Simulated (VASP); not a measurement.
# Converging a slab model of a single sheet of Te2Mo

Aim: find which settings matter for a slab model of a single sheet of Te2Mo, and what they cost.

Main program and level: VASP 6.6.1; PBEsol, no spin polarisation; plane waves and PAW (Te, Mo), in the first sound run; inputs show where later runs differ.

Most raw output is cut from this account.

### Step 1. Starting point

The cell holds 3 atoms: 2 Te and 1 Mo. Its edges and angles: a = 3.560 Å, b = 3.560 Å, c = 18.579 Å, α = 90.0°, β = 90.0°, γ = 120.0°. It derives from Te2Mo. 1 sheet cut from a layered arrangement of the crystal. Vacuum lies along c.

As a file:

```cif
data_structure
_symmetry_space_group_name_H-M 'P 1'
_symmetry_Int_Tables_number 1
_cell_length_a 3.5604
_cell_length_b 3.5604
_cell_length_c 18.5795
_cell_angle_alpha 90.000
_cell_angle_beta 90.000
_cell_angle_gamma 120.000
_cell_volume 203.97
loop_
_atom_site_label
_atom_site_type_symbol
_atom_site_fract_x
_atom_site_fract_y
_atom_site_fract_z
_atom_site_occupancy
Te1 Te 0.33333 0.66667 0.59633 1
Te2 Te 0.33333 0.66667 0.40367 1
Mo3 Mo 0.66667 0.33333 0.50005 1
```

### Step 2. The base run

The base run sets the number that all others are held against.

File INCAR:

```
SYSTEM = Te2Mo
PREC = Normal
ENCUT = 350
EDIFF = 1E-06
NELM = 120
ISMEAR = 0
SIGMA = 0.05
LREAL = .FALSE.
ALGO = Normal
GGA = PS
NBANDS = 15
LASPH = .TRUE.
LORBIT = 11
LWAVE = .FALSE.
LCHARG = .FALSE.
KPAR = 4
IDIPOL = 3
LDIPOL = .TRUE.
DIPOL = 0.5 0.5 0.5
LVHAR = .TRUE.
LVACPOTAV = .TRUE.
NEDOS = 1500
```

File POSCAR:

```
Te2Mo
1.0
    3.5603917380      0.0000000000      0.0000000000
   -1.7801958690      3.0833896920      0.0000000000
    0.0000000000      0.0000000000     18.5794796398
Te Mo
2 1
Direct
    0.3333333330      0.6666666670      0.5963288450
    0.3333333330      0.6666666670      0.4036711550
    0.6666666670      0.3333333330      0.5000483150
```

File KPOINTS:

```
Automatic mesh
0
Gamma
9 9 1
0 0 0
```

PAW data sets: Te and Mo (PBE family, release 64).

On the command line:

```bash
$ mpirun -np 4 vasp_std
```

Elapsed: 4 s, on 4 MPI ranks of Intel Xeon 6975P-C (Granite Rapids), shared host; peak memory 0.65 GiB.

This run has no spin polarisation, so a moment on Mo, if there is one, isn't seen. The gap is read on the k-mesh alone, so it is an upper bound where the band edges lie off the mesh. The PAW data sets were made with PBE, which is usual practice but a small mismatch for other functionals. The data set Mo keeps the semicore shell frozen, which is cheaper and a little less accurate.

This step gave:

```
electronic cycles                                 : 23
electrons                                         : 18
free energy (TOTEN)                               : -19.60 eV
Fermi energy                                      : -0.5119 eV
labelled metallic, from the levels on this mesh   : no
dipole moment                                     : 0, 0, 1.49e-4 e·Å
vacuum levels                                     : 4.271, 4.269 eV
ionisation potentials of the upper and lower face : 4.999, 4.997 eV
electron affinities of the upper and lower face   : 3.957, 3.955 eV
highest filled level below the vacuum             : 4.999 eV
gap on the k-mesh                                 : 1.042 eV
least direct gap on the k-mesh                    : 1.042 eV
```

Zero at the Fermi level. Table of planar average of the electrostatic potential by height:

height (Å), planar average of the electrostatic potential (eV) and a bar from the least value:
```
      0.0        4.8 ##############################
      0.5        4.8 ##############################
      1.0        4.8 ##############################
      1.5        4.8 ##############################
      2.0        4.8 ##############################
      2.5        4.8 ##############################
      3.0        4.8 ##############################
      3.5        4.8 ##############################
      4.0        4.8 ##############################
      4.5        4.8 ##############################
      5.0        4.7 ##############################
      5.5        4.5 ##############################
      6.0        3.8 #############################
      6.5        0.9 #########################
      7.0      -10.7 ##########
      7.5      -17.9 
      8.0      -11.6 ########
      8.5       -3.7 ###################
      9.0       -5.3 #################
      9.5       -5.5 ################
     10.0       -3.7 ###################
     10.5       -9.9 ###########
     11.0      -17.8 
     11.5      -12.6 #######
     12.0       -0.3 #######################
     12.5        3.6 ############################
     13.0        4.5 ##############################
     13.5        4.7 ##############################
     14.0        4.8 ##############################
     14.5        4.8 ##############################
     15.0        4.8 ##############################
     15.5        4.8 ##############################
     16.0        4.8 ##############################
     16.5        4.8 ##############################
     17.0        4.8 ##############################
     17.5        4.8 ##############################
     18.0        4.8 ##############################
```

Density of states in the PAW spheres, an atom over height of the layer and energy from the Fermi level.

Ten even steps from '0' (0.00 states/eV) to '9' (1.97 states/eV), each cell a mean:
```
000
000
050
292
252
484
141
141
252
232
343
010
121
232
111
000
000
000
000
000
000
000
```
Columns: height of the layer (Å) from 7.5 to 11.1; rows upwards: energy from the Fermi level (eV) from -7.9 to 0.5.

Force by atom:

```tsv
atom	x (eV/Å)	y (eV/Å)	z (eV/Å)	size
Te1	0.000	0.000	-0.201	0.201
Te2	0.000	0.000	0.220	0.220
Mo3	0.000	0.000	-0.019	0.019
```

The highest filled level lies 5.00 eV below the vacuum at the upper face.

Only the dipole across the slab is computed (IDIPOL = 3); zeros along the plane are no results.

The map of layer states is cut here 0.5 eV above the Fermi level, so it leaves out the states above that.

### Step 3. Another mesh, mesh points along a 3, k-mesh 3×3×1

The mesh decides how well the Fermi level or the band edge is found.

Edit INCAR of step 2 so:

```diff
@@ -15,3 +15,3 @@
 LCHARG = .FALSE.
-KPAR = 4
+NCORE = 4
 IDIPOL = 3
@@ -21,2 +21 @@
 LVACPOTAV = .TRUE.
-NEDOS = 1500
```

POSCAR is that of step 2.

File KPOINTS:

```
Automatic mesh
0
Gamma
3 3 1
0 0 0
```

On the command line:

```bash
$ mpirun -np 4 vasp_std
```

Elapsed: 2.2 s, on 4 MPI ranks; peak memory 0.41 GiB.

A gap read on the k-mesh alone can miss the band edges.

This step gave:

* electronic cycles: 22
* free energy (TOTEN): -19.73 eV
* Fermi energy: -0.3045 eV
* dipole moment: 0, 0, 1.73e-4 e·Å
* vacuum levels: 4.263, 4.26 eV
* ionisation potentials of the upper and lower face: 4.837, 4.834 eV
* electron affinities of the upper and lower face: 3.855, 3.852 eV
* highest filled level below the vacuum: 4.837 eV
* gap on the k-mesh: 0.9823 eV
* least direct gap on the k-mesh: 0.9823 eV

Force by atom:

```tsv
atom	x (eV/Å)	y (eV/Å)	z (eV/Å)	size
Te1	0.000	0.000	-0.374	0.374
Te2	0.000	0.000	0.392	0.392
Mo3	0.000	0.000	-0.019	0.019
```

Against the base run its depth below the vacuum changes by -0.16 eV and the energy by -42.2 meV an atom.

### Step 4. Another mesh, mesh points along a 6, k-mesh 6×6×1

Edit INCAR of step 3 so:

```diff
@@ -15,3 +15,3 @@
 LCHARG = .FALSE.
-NCORE = 4
+KPAR = 4
 IDIPOL = 3
```

POSCAR is that of step 3.

File KPOINTS:

```
Automatic mesh
0
Gamma
6 6 1
0 0 0
```

On the command line:

```bash
$ mpirun -np 4 vasp_std
```

Wall time 3.6 s (4 MPI ranks); peak memory 0.61 GiB; 12 s of CPU time.

Against the base run its depth below the vacuum changes by -0.00 eV and the energy by +0.7 meV an atom.

### Step 5. Another mesh, mesh points along a 12, k-mesh 12×12×1

INCAR is that of step 4.

POSCAR is that of step 4.

File KPOINTS:

```
Automatic mesh
0
Gamma
12 12 1
0 0 0
```

On the command line:

```bash
$ mpirun -np 4 vasp_std
```

Elapsed: 5 s, on 4 MPI ranks; peak memory 0.69 GiB.

Against the base run its depth below the vacuum changes by +0.00 eV and the energy by +0.0 meV an atom.

### Step 6. Comparing the runs

Times are for 4 MPI ranks of Intel Xeon 6975P-C (Granite Rapids), shared host. The runs compared:

```tsv
no.	mesh points along a	highest filled level below the vacuum (eV)	energy at zero smearing (eV)	time	memory (GiB)
1	3	4.837	-19.73	2.2 s	0.41
2	6	4.999	-19.60	3.6 s	0.61
3	12	4.999	-19.60	5 s	0.69
```

### Step 7. Another vacuum, vacuum width 5

Too little vacuum lets the faces of neighbouring images overlap, and too much only costs plane waves.

INCAR is that of step 5.

File POSCAR:

```
Te2Mo
1.0
    3.5603917380      0.0000000000      0.0000000000
   -1.7801958690      3.0833896920      0.0000000000
    0.0000000000      0.0000000000      8.5794796288
Te Mo
2 1
Direct
    0.3333333330      0.6666666670      0.7086070358
    0.3333333330      0.6666666670      0.2913929642
    0.6666666670      0.3333333330      0.5001046296
```

File KPOINTS:

```
Automatic mesh
0
Gamma
9 9 1
0 0 0
```

On the command line:

```bash
$ mpirun -np 4 vasp_std
```

Wall time 2 s (4 MPI ranks); peak memory 0.52 GiB; 6.1 s of CPU time.

This step gave:

```yaml
electronic_cycles: 15
free_energy_toten: -19.51 eV
fermi_energy: 4.539 eV
dipole_moment: 0, 0, 1.55e-4 e·Å
gap_on_the_k_mesh: 1.061 eV
least_direct_gap_on_the_k_mesh: 1.061 eV
```

Force by atom:

```tsv
atom	x (eV/Å)	y (eV/Å)	z (eV/Å)	size
Te1	0.000	0.000	-0.208	0.208
Te2	0.000	0.000	0.227	0.227
Mo3	0.000	0.000	-0.020	0.020
```

The program found no flat vacuum in this gap and printed no vacuum level, so no level below the vacuum can be given.

### Step 8. Another vacuum, vacuum width 8

INCAR is that of step 7.

File POSCAR:

```
Te2Mo
1.0
    3.5603917380      0.0000000000      0.0000000000
   -1.7801958690      3.0833896920      0.0000000000
    0.0000000000      0.0000000000     11.5794796288
Te Mo
2 1
Direct
    0.3333333330      0.6666666670      0.6545613336
    0.3333333330      0.6666666670      0.3454386664
    0.6666666670      0.3333333330      0.5000775223
```

KPOINTS is that of step 7.

On the command line:

```bash
$ mpirun -np 4 vasp_std
```

Wall time 2.4 s (4 MPI ranks); peak memory 0.53 GiB; 8.1 s of CPU time.

The program found no flat vacuum in this gap and printed no vacuum level, so no level below the vacuum can be given.

### Step 9. Another vacuum, vacuum width 24

INCAR is that of step 8.

File POSCAR:

```
Te2Mo
1.0
    3.5603917380      0.0000000000      0.0000000000
   -1.7801958690      3.0833896920      0.0000000000
    0.0000000000      0.0000000000     27.5794796288
Te Mo
2 1
Direct
    0.3333333330      0.6666666670      0.5648938935
    0.3333333330      0.6666666670      0.4351061065
    0.6666666670      0.3333333330      0.5000325484
```

KPOINTS is that of step 8.

On the command line:

```bash
$ mpirun -np 4 vasp_std
```

Wall time 5.2 s (4 MPI ranks); peak memory 0.75 GiB; 19 s of CPU time.

Against the base run its depth below the vacuum changes by +0.00 eV and the energy by +0.1 meV an atom.

### Step 10. The series together

Times are for 4 MPI ranks of Intel Xeon 6975P-C (Granite Rapids), shared host. Results by setting:

```tsv
no.	vacuum width	electronic cycles	free energy (TOTEN) (eV)	gap on the k-mesh (eV)	time	memory (GiB)
1	5	15	-19.51	1.061	2 s	0.52
2	8	17	-19.60	1.043	2.4 s	0.53
3	24	23	-19.60	1.042	5.2 s	0.75
```

### Step 11. A lower cutoff, ENCUT 210

A lower cutoff is cheaper, and the test is whether a potential difference survives it better than the total energy.

Edit INCAR of step 9 so:

```diff
@@ -2,3 +2,3 @@
 PREC = Normal
-ENCUT = 350
+ENCUT = 210
 EDIFF = 1E-06
```

File POSCAR:

```
Te2Mo
1.0
    3.5603917380      0.0000000000      0.0000000000
   -1.7801958690      3.0833896920      0.0000000000
    0.0000000000      0.0000000000     18.5794796398
Te Mo
2 1
Direct
    0.3333333330      0.6666666670      0.5963288450
    0.3333333330      0.6666666670      0.4036711550
    0.6666666670      0.3333333330      0.5000483150
```

KPOINTS is that of step 9.

On the command line:

```bash
$ mpirun -np 4 vasp_std
```

The job ended after 3 s (4 MPI ranks; peak memory 0.51 GiB).

Numbers from this step:

- electronic cycles: 22
- free energy (TOTEN): -19.59 eV
- Fermi energy: -0.4753 eV
- vacuum levels: 4.267, 4.264 eV
- ionisation potentials of the upper and lower face: 4.994, 4.991 eV
- electron affinities of the upper and lower face: 3.952, 3.949 eV
- highest filled level below the vacuum: 4.994 eV
- gap on the k-mesh: 1.043 eV
- least direct gap on the k-mesh: 1.043 eV

Against the base run its depth below the vacuum changes by -0.00 eV and the energy by +4.5 meV an atom.

### Step 12. A lower cutoff, ENCUT 280

Edit INCAR of step 11 so:

```diff
@@ -2,3 +2,3 @@
 PREC = Normal
-ENCUT = 210
+ENCUT = 280
 EDIFF = 1E-06
```

POSCAR is that of step 11.

KPOINTS is that of step 11.

On the command line:

```bash
$ mpirun -np 4 vasp_std
```

Run time: 3.6 s. Hardware: 4 MPI ranks; peak memory 0.57 GiB; 12 s of CPU time.

This step gave:

| Quantity | Value |
| --- | --- |
| electronic cycles | 23 |
| Fermi energy | -0.476 eV |
| vacuum levels | 4.27, 4.268 eV |
| ionisation potentials of the upper and lower face | 4.999, 4.997 eV |
| electron affinities of the upper and lower face | 3.957, 3.955 eV |
| highest filled level below the vacuum | 4.999 eV |
| gap on the k-mesh | 1.042 eV |
| least direct gap on the k-mesh | 1.042 eV |

Against the base run its depth below the vacuum changes by -0.00 eV and the energy by +1.7 meV an atom.

### Step 13. Another smearing width, SIGMA 0.02

The width trades sharpness at the Fermi level against the mesh needed.

Edit INCAR of step 12 so:

```diff
@@ -2,3 +2,3 @@
 PREC = Normal
-ENCUT = 280
+ENCUT = 350
 EDIFF = 1E-06
@@ -6,3 +6,3 @@
 ISMEAR = 0
-SIGMA = 0.05
+SIGMA = 0.02
 LREAL = .FALSE.
```

POSCAR is that of step 12.

KPOINTS is that of step 12.

On the command line:

```bash
$ mpirun -np 4 vasp_std
```

Elapsed: 4 s, on 4 MPI ranks; peak memory 0.66 GiB.

This step gave:

```yaml
free_energy_toten: -19.60 eV
fermi_energy: -0.6115 eV
vacuum_levels: 4.271, 4.269 eV
```

Against the base run its depth below the vacuum changes by +0.00 eV and the energy by +0.0 meV an atom.

### Step 14. Another smearing width, SIGMA 0.4

Edit INCAR of step 13 so:

```diff
@@ -6,3 +6,3 @@
 ISMEAR = 0
-SIGMA = 0.02
+SIGMA = 0.4
 LREAL = .FALSE.
```

POSCAR is that of step 13.

KPOINTS is that of step 13.

On the command line:

```bash
$ mpirun -np 4 vasp_std
```

It took 4 s on 4 MPI ranks; peak memory 0.64 GiB.

Numbers from this step:

| Property | Result |
| --- | --- |
| energy at zero smearing | -19.60 eV |
| Fermi energy | -0.1933 eV |
| ionisation potentials of the upper and lower face | 5.000, 4.998 eV |
| electron affinities of the upper and lower face | 3.956, 3.954 eV |
| highest filled level below the vacuum | 5.000 eV |
| gap on the k-mesh | 1.044 eV |
| least direct gap on the k-mesh | 1.044 eV |

Against the base run its depth below the vacuum changes by +0.00 eV and the energy by +0.7 meV an atom.

### Step 15. Another level, functional LDA, disp none

This step: LDA, no spin polarisation; plane waves and PAW (Te, Mo) (VASP 6.6.1).

Beside the numerical settings stands the choice of exchange and correlation.

Edit INCAR of step 14 so:

```diff
@@ -6,6 +6,6 @@
 ISMEAR = 0
-SIGMA = 0.4
+SIGMA = 0.05
 LREAL = .FALSE.
 ALGO = Normal
-GGA = PS
+GGA = CA
 NBANDS = 15
```

POSCAR is that of step 14.

KPOINTS is that of step 14.

On the command line:

```bash
$ mpirun -np 4 vasp_std
```

Run time: 3 s. Hardware: 4 MPI ranks; peak memory 0.6 GiB.

The PAW data sets were made with PBE, though LDA sets exist; this is a small mismatch.

This step gave:

```
free energy (TOTEN)                               : -20.50 eV
Fermi energy                                      : -0.689 eV
vacuum levels                                     : 4.295, 4.292 eV
ionisation potentials of the upper and lower face : 5.207, 5.204 eV
electron affinities of the upper and lower face   : 4.165, 4.162 eV
highest filled level below the vacuum             : 5.207 eV
gap on the k-mesh                                 : 1.041 eV
least direct gap on the k-mesh                    : 1.041 eV
```

Force by atom:

```tsv
atom	x (eV/Å)	y (eV/Å)	z (eV/Å)	size
Te1	0.000	0.000	-0.370	0.370
Te2	0.000	0.000	0.389	0.389
Mo3	0.000	0.000	-0.019	0.019
```

Against the base run its depth below the vacuum changes by +0.21 eV.

(Continued in part 2 of 2.)

[Lines on the potential files, build, host, timing and source positions are cut from VASP's logs without a mark.]

[Logs are printed without paths, hosts, clocks, repeated set-up lines and the standing remarks that a program may print on its own settings, such as how far it seeks lower states.]

[Hosts, paths, dates, database ids (printed as entryN), source tags and the programs' standing remarks are cut or masked in the printed files.]

[In band tables of VASP the shares of atoms and orbitals are scaled to a sum of 1 inside the atoms' spheres.]

[Runs that stopped without an error message from VASP are left out.]
